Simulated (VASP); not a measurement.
**A VASP study of MnF2 (LDA + U): structure first, properties next**

What structure and properties does LDA + U give MnF2, and how near are they to the measured ones? The steps: magnetic order: ferromagnetic, magnetic order: antiferromagnetic within the cell, magnetic order: antiferromagnetic, q = (0, 0, 1/2), magnetic order: antiferromagnetic, q = (1/2, 1/2, 1/2), magnetic order: antiferromagnetic, q = (1/2, 1/2, 0), the orders side by side, relaxing cell and atoms (LDA + U), second relaxation, density, ELF and potential (LDA + U), band structure (LDA + U), total and projected DOS (LDA + U), zone-centre phonons (LDA + U), optical spectrum (LDA + U), core-level energies (LDA + U) and bands along the symmetry lines (LDA + U), changed input. The start is a cell from a database of measured crystal structures.

Method: LDA, DFT+U (Mn d 5 eV), spin-polarised from a ferromagnetic start; plane waves and PAW (Mn_pv, F), in the first sound run; inputs show where later runs differ, in VASP 6.6.1.

**What experiment says.**

“SENJU: a new time-of-flight single-crystal neutron diffractometer at J-PARC” (2016, pmc:4762571) quotes from earlier work for MnF2, tetragonal rutile type (bulk crystal): lattice constant a (a = b, quoted cell parameter) 4.874 Å [literature cell parameter quoted as background; measurement temperature not stated].

For MnF2, rutile, antiferromagnetic (literature value), “Elastic and magnetic effects on the infrared phonon spectra of MnF2” (2009, arxiv:0910.3137) quotes earlier work: Raman mode (Eg) 246.7 cm⁻¹ at 5 K [literature value from another sample]; Raman mode (A1g) 346.8 cm⁻¹ at 5 K [literature value from another sample]; infrared mode (Eu(1) TO) 158.5 cm⁻¹ at 300 K; infrared mode (Eu(2) TO) 255.1 cm⁻¹ at 300 K [weak mode, oscillator strength only 0.09]; infrared mode (A2u TO) 289.6 cm⁻¹ at 300 K; infrared mode (Eu(3) TO) 357.9 cm⁻¹ at 300 K.

Report form: the programs' logs are mostly left out.

### Step 1. Set-up

It takes space group P4_2/mnm (No. 136, tetragonal). Conventional cell: a = 4.874 Å, b = 4.874 Å, c = 3.311 Å, α = 90.00°, β = 90.00°, γ = 90.00°. Nearest to Mn lie 6 F at 2.10 to 2.13 Å. F has 3 Mn at 2.10 to 2.13 Å nearest. Farther neighbours and most contacts between anions are not listed.

Structure file:

```xyz
6
Lattice="4.8738 0.0000 0.0000 0.0000 4.8738 0.0000 0.0000 0.0000 3.3107" Properties=species:S:1:pos:R:3 pbc="T T T"
Mn    0.0000    0.0000    0.0000
Mn    2.4369    2.4369    1.6554
F     1.4880    1.4880    0.0000
F     0.9489    3.9249    1.6554
F     3.3858    3.3858    0.0000
F     3.9249    0.9489    1.6554
```

### Step 2. Magnetic order: ferromagnetic

The properties of a magnet depend on its order, so a few collinear patterns are compared first on the cell as listed, beginning with all moments parallel. LDA, the lowest rung, knows the local density alone. A Hubbard U penalises fractional filling of the localised shell, which semilocal functionals favour.

Input file INCAR:

```
SYSTEM = MnF2
PREC = Accurate
ENCUT = 520
EDIFF = 1E-06
NELM = 100
ISMEAR = 0
SIGMA = 0.05
LREAL = .FALSE.
ALGO = Normal
GGA = CA
NBANDS = 41
ISPIN = 2
MAGMOM = 4 4 0 0 0 0
LDAU = .TRUE.
LDAUTYPE = 2
LDAUL = 2 -1
LDAUU = 5 0
LDAUJ = 0 0
LDAUPRINT = 1
LASPH = .TRUE.
LMAXMIX = 4
LORBIT = 11
LWAVE = .FALSE.
LCHARG = .FALSE.
KPAR = 8
ISIF = 2
```

Input file POSCAR:

```
MnF2
1.0
    4.8738000000      0.0000000000      0.0000000000
    0.0000000000      4.8738000000      0.0000000000
    0.0000000000      0.0000000000      3.3107000000
Mn F
2 4
Direct
    0.0000000000      0.0000000000      0.0000000000
    0.5000000000      0.5000000000      0.5000000000
    0.3053000000      0.3053000000      0.0000000000
    0.1947000000      0.8053000000      0.5000000000
    0.6947000000      0.6947000000      0.0000000000
    0.8053000000      0.1947000000      0.5000000000
```

Input file KPOINTS:

```
Automatic mesh
0
Gamma
5 5 7
0 0 0
```

Potentials, in the order of the species: Mn_pv and F (LDA family, release 64).

Run with:

```console
mpirun -np 8 vasp_std
```

Elapsed: 15 s, on 8 MPI ranks of Intel Xeon 6975P-C (Granite Rapids), shared host; peak memory 2 GiB; 1.9 min of CPU time.

The gap is read on the k-mesh alone, so it is an upper bound where the band edges lie off the mesh. At this level the cell is under a tension of 4.2 GPa, so at these settings it is away from equilibrium.

Numbers from this step:

```yaml
scf_cycles: 14
electrons: 54
bands: 41
irreducible_k_points: 24
symmetry_operations: 16
free_energy_toten: -39.72 eV
fermi_energy: 1.820 eV
pressure: -4.193 GPa
moment_of_the_cell_from_the_last_line_of_the_log: 10 μB
metallic: no
valence_top_at_k: 0, 0, 0
conduction_bottom_at_k: 0, 0, 0
least_direct_gap_at_k: 0, 0, 0
gap_on_the_k_mesh: 2.421 eV
least_direct_gap_on_the_k_mesh: 2.421 eV
```

Spin moment in the PAW sphere by atom:

| atom | spin moment in the PAW sphere (μB) |
| --- | --- |
| Mn1 | 4.68 |
| Mn2 | 4.68 |
| F3 | 0.06 |
| F4 | 0.06 |
| F5 | 0.06 |
| F6 | 0.06 |

The run ends ferromagnetic with a largest moment of 4.68 μB, and the mesh shows a gap of 2.42 eV.

### Step 3. Magnetic order: antiferromagnetic within the cell

This step: LDA, DFT+U (Mn d 5 eV), spin-polarised from an antiferromagnetic start; plane waves and PAW (Mn_pv, F) (VASP 6.6.1).

Next, a pattern with opposite moments.

INCAR: that of step 2 with these lines changed.

```diff
@@ -10,5 +10,5 @@
 GGA = CA
-NBANDS = 41
+NBANDS = 36
 ISPIN = 2
-MAGMOM = 4 4 0 0 0 0
+MAGMOM = 4 -4 0 0 0 0
 LDAU = .TRUE.
```

POSCAR is that of step 2.

KPOINTS is that of step 2.

Run with:

```console
mpirun -np 8 vasp_std
```

Elapsed: 15 s, on 8 MPI ranks; peak memory 2 GiB; 1.9 min of CPU time.

At this level the cell is under a tension of 4.5 GPa, so at these settings it is away from equilibrium.

Numbers from this step:

| Item | Value |
| --- | --- |
| SCF cycles | 15 |
| bands | 36 |
| free energy (TOTEN) | -39.76 eV |
| Fermi energy | 1.241 eV |
| pressure | -4.529 GPa |
| valence top at k | 0.2, 0.2, 0 |
| gap on the k-mesh | 3.450 eV |
| least direct gap on the k-mesh | 3.486 eV |

Spin moment in the PAW sphere by atom:

| atom | spin moment in the PAW sphere (μB) |
| --- | --- |
| Mn1 | 4.66 |
| Mn2 | -4.66 |
| F3 | -0.02 |
| F4 | 0.02 |
| F5 | -0.02 |
| F6 | 0.02 |

The energy lies -5.9 meV an atom from the first pattern. The run ends antiferromagnetic with a largest moment of 4.66 μB, and the mesh shows a gap of 3.45 eV.

### Step 4. Magnetic order: antiferromagnetic, q = (0, 0, 1/2)

System of this step: MnF2. The structure is tetragonal, space group P4_2/mnm (No. 136). The conventional cell has a = 4.874 Å, b = 4.874 Å, c = 3.311 Å, α = 90.00°, β = 90.00°, γ = 90.00°. Nearest to Mn lie 6 F at 2.10 to 2.13 Å. Nearest to F lie 3 Mn at 2.10 to 2.13 Å. Farther neighbours and most contacts between anions are not listed.

Next, a pattern with opposite moments, which needs a doubled cell; q is given in the reciprocal vectors of the primitive cell.

INCAR: that of step 3 with these lines changed.

```diff
@@ -10,5 +10,5 @@
 GGA = CA
-NBANDS = 36
+NBANDS = 72
 ISPIN = 2
-MAGMOM = 4 -4 0 0 0 0
+MAGMOM = 4 -4 4 -4 0 0 0 0 0 0 0 0
 LDAU = .TRUE.
```

Input file POSCAR:

```
MnF2
1.0
    4.8738000000      0.0000000000      0.0000000000
    0.0000000000      4.8738000000      0.0000000000
    0.0000000000      0.0000000000      6.6214000000
Mn F
4 8
Direct
    0.0000000000      0.0000000000      0.0000000000
    0.0000000000      0.0000000000      0.5000000000
    0.5000000000      0.5000000000      0.2500000000
    0.5000000000      0.5000000000      0.7500000000
    0.3053000000      0.3053000000      0.0000000000
    0.3053000000      0.3053000000      0.5000000000
    0.1947000000      0.8053000000      0.2500000000
    0.1947000000      0.8053000000      0.7500000000
    0.6947000000      0.6947000000      0.0000000000
    0.6947000000      0.6947000000      0.5000000000
    0.8053000000      0.1947000000      0.2500000000
    0.8053000000      0.1947000000      0.7500000000
```

Input file KPOINTS:

```
Automatic mesh
0
Gamma
5 5 4
0 0 0
```

Run with:

```console
mpirun -np 8 vasp_std
```

Run time: 55 s. Hardware: 8 MPI ranks; peak memory 3.2 GiB; 7.1 min of CPU time.

At this level the cell is under a tension of 4.3 GPa, so at these settings it is away from equilibrium.

This step gave:

| Property | Result |
| --- | --- |
| electrons | 108 |
| bands | 72 |
| irreducible k-points | 18 |
| symmetry operations | 8 |
| free energy (TOTEN) | -79.4813 eV |
| Fermi energy | 1.260 eV |
| pressure | -4.345 GPa |
| valence top at k | 0.4, 0, 0 |
| gap on the k-mesh | 3.288 eV |
| least direct gap on the k-mesh | 3.471 eV |

Spin moment in the PAW sphere by atom:

| atom | spin moment in the PAW sphere (μB) |
| --- | --- |
| Mn1 | 4.67 |
| Mn2 | -4.67 |
| Mn3 | 4.67 |
| Mn4 | -4.67 |
| F5 | 0.02 |
| F6 | -0.02 |
| F7 | 0.02 |
| F8 | -0.02 |
| F9 | 0.02 |
| F10 | -0.02 |
| F11 | 0.02 |
| F12 | -0.02 |

The energy lies -2.9 meV an atom from the first pattern. The run ends antiferromagnetic with a largest moment of 4.67 μB, and the mesh shows a gap of 3.29 eV.

### Step 5. Magnetic order: antiferromagnetic, q = (1/2, 1/2, 1/2)

INCAR is that of step 4.

Input file POSCAR:

```
MnF2
1.0
   -4.8738000000      0.0000000000     -3.3107000000
    0.0000000000     -4.8738000000      3.3107000000
    0.0000000000      4.8738000000      3.3107000000
Mn F
4 8
Direct
    0.0000000000      0.0000000000      0.0000000000
    0.0000000000      0.5000000000      0.5000000000
    0.5000000000      0.7500000000      0.2500000000
    0.5000000000      0.2500000000      0.7500000000
    0.6947000000      0.6947000000      0.0000000000
    0.6947000000      0.1947000000      0.5000000000
    0.8053000000      0.7500000000      0.5553000000
    0.8053000000      0.2500000000      0.0553000000
    0.3053000000      0.3053000000      0.0000000000
    0.3053000000      0.8053000000      0.5000000000
    0.1947000000      0.7500000000      0.9447000000
    0.1947000000      0.2500000000      0.4447000000
```

Input file KPOINTS:

```
Automatic mesh
0
Gamma
5 5 5
0 0 0
```

Run with:

```console
mpirun -np 8 vasp_std
```

It took 74 s on 8 MPI ranks; peak memory 3.8 GiB; 9.7 min of CPU time.

Numbers from this step:

```yaml
scf_cycles: 16
free_energy_toten: -79.4801 eV
fermi_energy: 1.455 eV
pressure: -4.339 GPa
valence_top_at_k: 0.2, 0.2, 0
gap_on_the_k_mesh: 3.262 eV
least_direct_gap_on_the_k_mesh: 3.326 eV
```

The energy lies -2.8 meV an atom from the first pattern. The run ends antiferromagnetic with a largest moment of 4.67 μB, and the mesh shows a gap of 3.26 eV.

### Step 6. Magnetic order: antiferromagnetic, q = (1/2, 1/2, 0)

INCAR is that of step 5.

Input file POSCAR:

```
MnF2
1.0
    9.7476000000      0.0000000000      0.0000000000
    4.8738000000      4.8738000000      0.0000000000
    0.0000000000      0.0000000000      3.3107000000
Mn F
4 8
Direct
    0.0000000000      0.0000000000      0.0000000000
    0.5000000000      0.0000000000      0.0000000000
    0.0000000000      0.5000000000      0.5000000000
    0.5000000000      0.5000000000      0.5000000000
    0.0000000000      0.3053000000      0.0000000000
    0.5000000000      0.3053000000      0.0000000000
    0.6947000000      0.8053000000      0.5000000000
    0.1947000000      0.8053000000      0.5000000000
    0.0000000000      0.6947000000      0.0000000000
    0.5000000000      0.6947000000      0.0000000000
    0.3053000000      0.1947000000      0.5000000000
    0.8053000000      0.1947000000      0.5000000000
```

Input file KPOINTS:

```
Automatic mesh
0
Gamma
5 5 7
0 0 0
```

Run with:

```console
mpirun -np 8 vasp_std
```

Elapsed: 2.7 min, on 8 MPI ranks; peak memory 5.2 GiB.

This step gave:

- irreducible k-points: 36
- free energy (TOTEN): -79.4831 eV
- Fermi energy: 1.438 eV
- pressure: -4.311 GPa
- valence top at k: 0.4, 0.4, 0.4286
- gap on the k-mesh: 3.132 eV
- least direct gap on the k-mesh: 3.309 eV

Spin moment in the PAW sphere by atom:

```csv
atom,spin moment in the PAW sphere (μB)
Mn1,4.67
Mn2,-4.67
Mn3,4.67
Mn4,-4.67
F5,0.05
F6,-0.05
F7,-0.02
F8,0.02
F9,0.05
F10,-0.05
F11,-0.02
F12,0.02
```

The energy lies -3.1 meV an atom from the first pattern. The run ends antiferromagnetic with a largest moment of 4.67 μB, and the mesh shows a gap of 3.13 eV.

### Step 7. The orders side by side

This step: collinear orders at LDA, DFT+U (Mn d 5 eV); plane waves and PAW (VASP 6.6.1).

Derived from the runs above.

Patterns, by row:

```
                                 start  atoms  energy less that of the first (meV/atom)  largest site moment (μB)          end state
                         ferromagnetic      6                                         0                      4.68      ferromagnetic
     antiferromagnetic within the cell      6                                      -5.9                      4.66  antiferromagnetic
    antiferromagnetic, q = (0, 0, 1/2)     12                                      -2.9                      4.67  antiferromagnetic
antiferromagnetic, q = (1/2, 1/2, 1/2)     12                                      -2.8                      4.67  antiferromagnetic
  antiferromagnetic, q = (1/2, 1/2, 0)     12                                      -3.1                      4.67  antiferromagnetic
```

The session goes on in the lowest magnetic state found: antiferromagnetic. The next one lies 2.9 meV an atom higher. Differences this small don't decide the order on unrelaxed cells.

### Step 8. Relaxing cell and atoms (LDA + U)

This step: LDA, DFT+U (Mn d 5 eV), spin-polarised from an antiferromagnetic start; plane waves and PAW (Mn_pv, F) (VASP 6.6.1).

System of this step: MnF2. Symmetry: P4_2/mnm, No. 136, tetragonal system. Conventional cell: a = 4.874 Å, b = 4.874 Å, c = 3.311 Å, α = 90.00°, β = 90.00°, γ = 90.00°. Nearest to Mn lie 6 F at 2.10 to 2.13 Å. Nearest to F lie 3 Mn at 2.10 to 2.13 Å. Farther neighbours and most contacts between anions are not listed.

Properties are meant for the cell that this level of theory prefers, so cell and atoms are relaxed first (ISIF = 3) until forces and stress are small; EDIFFG sets the threshold.

INCAR: that of step 6 with these lines changed.

```diff
@@ -10,5 +10,5 @@
 GGA = CA
-NBANDS = 72
+NBANDS = 36
 ISPIN = 2
-MAGMOM = 4 -4 4 -4 0 0 0 0 0 0 0 0
+MAGMOM = 4.66 -4.66 -0.02 0.02 -0.02 0.02
 LDAU = .TRUE.
@@ -25,2 +25,5 @@
 KPAR = 8
-ISIF = 2
+IBRION = 2
+NSW = 60
+ISIF = 3
+EDIFFG = -0.01
```

Input file POSCAR:

```
MnF2
1.0
    4.8738000000      0.0000000000      0.0000000000
    0.0000000000      4.8738000000      0.0000000000
    0.0000000000      0.0000000000      3.3107000000
Mn F
2 4
Direct
    0.0000000000      0.0000000000      0.0000000000
    0.5000000000      0.5000000000      0.5000000000
    0.3053000000      0.3053000000      0.0000000000
    0.1947000000      0.8053000000      0.5000000000
    0.6947000000      0.6947000000      0.0000000000
    0.8053000000      0.1947000000      0.5000000000
```

KPOINTS is that of step 6.

Run with:

```console
mpirun -np 8 vasp_std
```

It took 66 s on 8 MPI ranks; peak memory 2.3 GiB; 8.5 min of CPU time.

The magnetic order is the lowest of the few collinear ones that converged above; longer or canted patterns were not tried. The run keeps the 16 symmetry operations of its start, so it cannot find a distortion of lower symmetry.

The steps of the relaxation:

```
step  energy less that of the first step (eV)  largest force (eV/Å)  pressure (GPa)  volume (Å³)
   1                                   0.0000                0.0100           -4.52        78.64
   2                                  -0.0485                0.0841            1.06        74.51
   3                                  -0.0509                0.0653           -0.04        75.21
   4                                  -0.0509                0.0673            0.08        75.15
   5                                  -0.0516                0.0339            0.11        75.09
   6                                  -0.0518                0.0052            0.13        75.05
   7                                  -0.0518                0.0015           -0.06        75.17
   8                                  -0.0518                0.0025           -0.02        75.14
```

```csv
"conventional cell, symmetrised",before,after,change
a (Å),4.874,4.803,-1.5 %
b (Å),4.874,4.803,-1.5 %
c (Å),3.311,3.258,-1.6 %
volume (Å³/atom),13.11,12.52,-4.4 %
```

Final coordinates:

```cif
data_structure
_symmetry_space_group_name_H-M 'P 1'
_symmetry_Int_Tables_number 1
_cell_length_a 4.8028
_cell_length_b 4.8028
_cell_length_c 3.2576
_cell_angle_alpha 90.000
_cell_angle_beta 90.000
_cell_angle_gamma 90.000
_cell_volume 75.14
loop_
_atom_site_label
_atom_site_type_symbol
_atom_site_fract_x
_atom_site_fract_y
_atom_site_fract_z
_atom_site_occupancy
Mn1 Mn 0.00000 0.00000 0.00000 1
Mn2 Mn 0.50000 0.50000 0.50000 1
F3 F 0.30447 0.30447 0.00000 1
F4 F 0.19553 0.80447 0.50000 1
F5 F 0.69553 0.69553 0.00000 1
F6 F 0.80447 0.19553 0.50000 1
```

Numbers from this step:

```yaml
electrons: 54
bands: 36
irreducible_k_points: 24
symmetry_operations: 16
free_energy_toten: -39.81 eV
fermi_energy: 1.715 eV
pressure: -0.02177 GPa
valence_top_at_k: 0.4, 0, 0
scf_cycles_over_all_ionic_steps: 62
gap_on_the_k_mesh: 3.461 eV
least_direct_gap_on_the_k_mesh: 3.502 eV
```

Spin moment in the PAW sphere by atom:

| atom | spin moment in the PAW sphere (μB) |
| --- | --- |
| Mn1 | 4.65 |
| Mn2 | -4.65 |
| F3 | -0.02 |
| F4 | 0.02 |
| F5 | -0.02 |
| F6 | 0.02 |

It ends with a largest force of 0.003 eV/Å and a pressure of -0.02 GPa.

### Step 9. Second relaxation

A relaxation keeps the plane waves of the cell it began with, so it is repeated from the new cell, on a basis made for it.

INCAR is that of step 8.

Input file POSCAR:

```
MnF2
1.0
    4.8028259765      0.0000000000      0.0000000000
    0.0000000000      4.8028259765      0.0000000000
    0.0000000000      0.0000000000      3.2576199521
Mn F
2 4
Direct
    0.0000000000      0.0000000000      0.0000000000
    0.5000000000      0.5000000000      0.5000000000
    0.3044710830      0.3044710830      0.0000000000
    0.1955289170      0.8044710830      0.5000000000
    0.6955289170      0.6955289170      0.0000000000
    0.8044710830      0.1955289170      0.5000000000
```

KPOINTS is that of step 8.

Run with:

```console
mpirun -np 8 vasp_std
```

Elapsed: 19 s, on 8 MPI ranks; peak memory 2 GiB; 2.4 min of CPU time.

Little changed from the start: no atom moved by 0.005 Å and no cell edge by 0.1 %.

This step gave:

| Item | Value |
| --- | --- |
| free energy (TOTEN) | -39.80 eV |
| Fermi energy | 1.728 eV |
| pressure | 0.003957 GPa |
| SCF cycles over all ionic steps | 22 |
| gap on the k-mesh | 3.460 eV |
| least direct gap on the k-mesh | 3.501 eV |

It ends with a largest force of 0.004 eV/Å and a pressure of 0.00 GPa. The volume moved by only 0.07 %, so the volume is settled.

(Continued in part 2 of 3.)

[Lines on the potential files, build, host, timing and source positions are cut from VASP's logs without a mark.]

[Logs are printed without paths, hosts, clocks, repeated set-up lines and the standing remarks that a program may print on its own settings, such as how far it seeks lower states.]

[Hosts, paths, dates, database ids (printed as entryN), source tags and the programs' standing remarks are cut or masked in the printed files.]

[A measured line is paired with the nearest computed mode of its activity, which favours agreement.]

[In band tables of VASP the shares of atoms and orbitals are scaled to a sum of 1 inside the atoms' spheres.]
